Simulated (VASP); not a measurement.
## VASP 6.6.1, r²SCAN single-point calculation, H3BrO (strained database structure)

INCAR

```
NELM = 120
LELF = .TRUE.
NSW = 0
EDIFF = 1E-7
ENCUT = 520
LCHARG = .TRUE.
ISMEAR = 0
ALGO = Normal
NBANDS = 16
LWAVE = .FALSE.
METAGGA = R2SCAN
PREC = Accurate
LASPH = .TRUE.
ISIF = 2
IBRION = -1
SIGMA = 0.01
LREAL = .FALSE.
```

KPOINTS

```
KPOINTS created by Atomic Simulation Environment
0
Gamma
6 6 6
0 0 0
```

KPOINTS_OPT

```
special points
8
Reciprocal
0.0000000000 0.0000000000 0.0000000000 1
0.5000000000 0.5000000000 -0.5000000000 1
0.5000070176 0.3381438026 -0.6618479433 1
0.3381645156 -0.3381488891 -0.4999818270 1
0.0000096709 -0.0000018053 -0.4999895878 1
0.0000181698 -0.4190760437 -0.4190546723 1
0.4190857666 -0.0000025432 -0.5809148851 1
0.5000120077 -0.0000023371 -0.4999890561 1
```

POSCAR

```
H  Br O
 1.0000000000000000
     3.0499404624999999   -2.3919229099999999    0.1374264827000000
     3.0499404624999999    2.3919229099999999    0.1374264827000000
    -1.3443444389999999    0.0000000000000000    3.6379214658999999
 H   Br  O
   3   1   1
Cartesian
  1.4539540624397675 -0.0000000000000000  1.3221270001433276
  2.0386054584590050 -0.8198595562893626  2.6162191842742946
  2.0386054584590054  0.8198595562893626  2.6162191842742946
 -1.4392838429078987  0.0000000000000000  3.6679864717408122
  2.1783013007924001 -0.0000000000000000  2.0337036526669401
```

VASP ran with the recommended PBE PAW datasets (16 valence electrons in the cell).

Command

```
mpirun -np 1 vasp_std
```

From OUTCAR

```
k-points           NKPTS =     68   k-points in BZ     NKDIM =     68   number of bands    NBANDS=     16

   NELECT =      16.0000    total number of electrons

   dimension x,y,z NGX =    30 NGY =   30 NGZ =   30
   dimension x,y,z NGXF=    60 NGYF=   60 NGZF=   60

  energy-cutoff  :      520.00
  volume of cell :       53.96
      direct lattice vectors                 reciprocal lattice vectors
     3.049940462 -2.391922910  0.137426483     0.161252634 -0.209036837  0.059588719
     3.049940462  2.391922910  0.137426483     0.161252634  0.209036837  0.059588719
    -1.344344439  0.000000000  3.637921466    -0.012182991  0.000000000  0.270380181

 k-points in reciprocal lattice and weights: KPOINTS created by Atomic Simulation Env
   0.00000000  0.00000000  0.00000000       0.005
   0.16666667 -0.00000000  0.00000000       0.019
   0.33333333  0.00000000  0.00000000       0.019
   0.50000000 -0.00000000  0.00000000       0.009
   0.16666667  0.16666667  0.00000000       0.009
   0.33333333  0.16666667  0.00000000       0.019
   0.50000000  0.16666667  0.00000000       0.019
  -0.33333333  0.16666667 -0.00000000       0.019
   ...

 E-fermi :  -0.3917

 k-point     1 :       0.0000    0.0000    0.0000
  band No.  band energies     occupation
      1     -23.4146      2.00000
      2     -14.1240      2.00000
      3      -9.3868      2.00000
      4      -9.3868      2.00000
      5      -4.6947      2.00000
      6      -0.8846      2.00000
      7      -0.8845      2.00000
      8      -0.5025      2.00000
      9       4.9990      0.00000
     10       7.9012      0.00000
     11       7.9017      0.00000
     12       9.6295      0.00000
     13       9.6297      0.00000
     14      13.9588      0.00000
     15      14.2324      0.00000
     16      15.6464      0.00000

 k-point     2 :       0.1667   -0.0000    0.0000
  band No.  band energies     occupation
      1     -23.3999      2.00000
      2     -14.1749      2.00000
      3      -9.3640      2.00000
      4      -9.2601      2.00000
      5      -4.7260      2.00000
      6      -1.4722      2.00000
      7      -0.9932      2.00000
      8      -0.6223      2.00000
      9       5.7669      0.00000
     10       8.1542      0.00000
     11       8.4749      0.00000
     12       9.8013      0.00000
     13       9.8752      0.00000
     14      13.0240      0.00000
     15      14.1737      0.00000
     16      15.4523      0.00000

 k-point     3 :       0.3333    0.0000    0.0000
  band No.  band energies     occupation
      1     -23.3702      2.00000
      2     -14.2745      2.00000
      3      -9.3177      2.00000
      4      -8.9852      2.00000
      5      -4.7887      2.00000
      6      -2.4991      2.00000
      7      -1.2059      2.00000
      8      -0.7345      2.00000
      9       7.0534      0.00000
     10       8.8461      0.00000
     11       9.4441      0.00000
     12      10.2472      0.00000
     13      10.4580      0.00000
     14      12.4463      0.00000
     15      13.5358      0.00000
     16      13.9201      0.00000

 k-point     4 :       0.5000   -0.0000    0.0000
  band No.  band energies     occupation
      1     -23.3551      2.00000
      2     -14.3233      2.00000
      3      -9.2938      2.00000
      4      -8.8330      2.00000
      5      -4.8220      2.00000
      6      -2.9488      2.00000
      7      -1.3101      2.00000
      8      -0.7819      2.00000
      9       7.6419      0.00000
     10       9.3801      0.00000
     11       9.7692      0.00000
     12      10.7875      0.00000
     13      10.9665      0.00000
     14      11.6936      0.00000
     15      12.2791      0.00000
     16      14.6784      0.00000

 k-point     5 :       0.1667    0.1667    0.0000
  band No.  band energies     occupation
      1     -23.3920      2.00000
      2     -14.1347      2.00000
      3      -9.4537      2.00000
      4      -9.2234      2.00000
      5      -4.7585      2.00000
      6      -1.5976      2.00000
      7      -1.0859      2.00000
      8      -0.6790      2.00000
      9       6.0072      0.00000
     10       8.1719      0.00000
     11       8.9118      0.00000
     12       9.6143      0.00000
     13       9.8267      0.00000
     14      12.0822      0.00000
     15      13.8905      0.00000
     16      16.2492      0.00000

 k-point     6 :       0.3333    0.1667    0.0000
  band No.  band energies     occupation
      1     -23.3664      2.00000
      2     -14.1696      2.00000
      3      -9.4361      2.00000
      4      -9.0989      2.00000
      5      -4.8784      2.00000
      6      -2.2410      2.00000
      7      -1.2455      2.00000
      8      -0.7321      2.00000
      9       6.9201      0.00000
     10       8.1799      0.00000
     11       9.5206      0.00000
     12       9.6768      0.00000
     13      10.5404      0.00000
     14      12.2886      0.00000
     15      13.3645      0.00000
     16      15.3810      0.00000

 k-point     7 :       0.5000    0.1667    0.0000
  band No.  band energies     occupation
      1     -23.3485      2.00000
      2     -14.2430      2.00000
      3      -9.3865      2.00000
      4      -8.9442      2.00000
      5      -4.9712      2.00000
      6      -2.6356      2.00000
      7      -1.3124      2.00000
      8      -0.8604      2.00000
      9       7.8017      0.00000
     10       8.3994      0.00000
     11       9.6346      0.00000
     12      10.0258      0.00000
     13      11.2367      0.00000
     14      11.9121      0.00000
     15      13.1269      0.00000
     16      15.2324      0.00000

 k-point     8 :      -0.3333    0.1667   -0.0000
  band No.  band energies     occupation
      1     -23.3566      2.00000
      2     -14.2789      2.00000
      3      -9.4015      2.00000
      4      -8.8775      2.00000
      5      -4.9343      2.00000
      6      -2.4668      2.00000
      7      -1.2485      2.00000
      8      -0.9410      2.00000
      9       7.5669      0.00000
     10       8.7986      0.00000
     11       9.5662      0.00000
     12      10.3512      0.00000
     13      11.0781      0.00000
     14      11.4586      0.00000
     15      13.4547      0.00000
     16      15.1353      0.00000

 k-point     9 :      -0.1667    0.1667    0.0000
  band No.  band energies     occupation
      1     -23.3823      2.00000
      2     -14.2456      2.00000
      3      -9.4047      2.00000
      4      -9.0261      2.00000
      5      -4.8105      2.00000
      6      -1.8942      2.00000
      7      -1.0642      2.00000
      8      -0.8595      2.00000
      9       6.5776      0.00000
     10       8.5436      0.00000
     11       8.8940      0.00000
     12      10.1548      0.00000
     13      10.3544      0.00000
     14      12.1503      0.00000
     15      14.6327      0.00000
     16      15.4495      0.00000

 k-point    10 :       0.3333    0.3333    0.0000
  band No.  band energies     occupation
      1     -23.3489      2.00000
      2     -14.0635      2.00000
      3      -9.5868      2.00000
      4      -9.1700      2.00000
      5      -5.0973      2.00000
      6      -1.9917      2.00000
      7      -1.4006      2.00000
      8      -0.7267      2.00000
      9       6.6677      0.00000
     10       7.5552      0.00000
     11       9.2200      0.00000
     12       9.9310      0.00000
     13      11.7420      0.00000
     14      12.0876      0.00000
     15      13.5679      0.00000
     16      16.6205      0.00000

 k-point    11 :       0.5000    0.3333    0.0000
  band No.  band energies     occupation
      1     -23.3353      2.00000
      2     -14.0700      2.00000
      3      -9.5651      2.00000
      4      -9.1827      2.00000
      5      -5.2107      2.00000
      6      -2.0066      2.00000
      7      -1.5226      2.00000
      8      -0.7493      2.00000
      9       6.7789      0.00000
     10       7.5712      0.00000
     11       9.3868      0.00000
     12       9.8201      0.00000
     13      11.6450      0.00000
     14      12.8042      0.00000
     15      14.2606      0.00000
     16      16.3479      0.00000

 k-point    12 :      -0.3333    0.3333    0.0000
  band No.  band energies     occupation
      1     -23.3391      2.00000
      2     -14.1803      2.00000
      3      -9.5019      2.00000
      4      -9.0007      2.00000
      5      -5.1349      2.00000
      6      -2.1843      2.00000
      7      -1.5559      2.00000
      8      -0.8445      2.00000
      9       7.4675      0.00000
     10       8.0656      0.00000
     11       9.5905      0.00000
     12       9.9880      0.00000
     13      11.1764      0.00000
     14      12.8885      0.00000
     15      13.3807      0.00000
     16      15.1260      0.00000

 ...

  Total        1.2078802      1.9316216      1.7845508      0.0000000      0.0000000      0.3275693
  in kB       35.8625166     57.3507297     52.9841308      0.0000000      0.0000000      9.7256836
  external PRESSURE =      48.7324590 kB  Pullay stress =       0.0000000 kB

 POSITION                                       TOTAL-FORCE (eV/Angst)
 -----------------------------------------------------------------------------------
      1.45395      0.00000      1.32213        -0.013749      0.000000     -0.069319
      2.03861     -0.81986      2.61622         0.028764     -0.059675      0.024854
      2.03861      0.81986      2.61622         0.028764      0.059675      0.024854
      6.00494      0.00000      0.30492         0.039285      0.000000     -0.018585
      2.17830      0.00000      2.03370        -0.083063      0.000000      0.038196
 -----------------------------------------------------------------------------------
    total drift:                               -0.000590      0.000000      0.000219

  FREE ENERGIE OF THE ION-ELECTRON SYSTEM (eV)
  ---------------------------------------------------
  free  energy   TOTEN  =       -33.4980847733 eV

  energy  without entropy=      -33.4980847733  energy(sigma->0) =      -33.49808477
```

* gap between bands v and c: 5.50 eV
* least direct gap: 5.50 eV
* pressure: 4.9 GPa
* largest force: 0.09 eV/Å

Band v is the last that the valence electrons fill when counted band by band, and c is the next.

The run took about 2.8 min on one core of a shared host (Intel Xeon Platinum 8488C) and held 0.23 GiB at most.
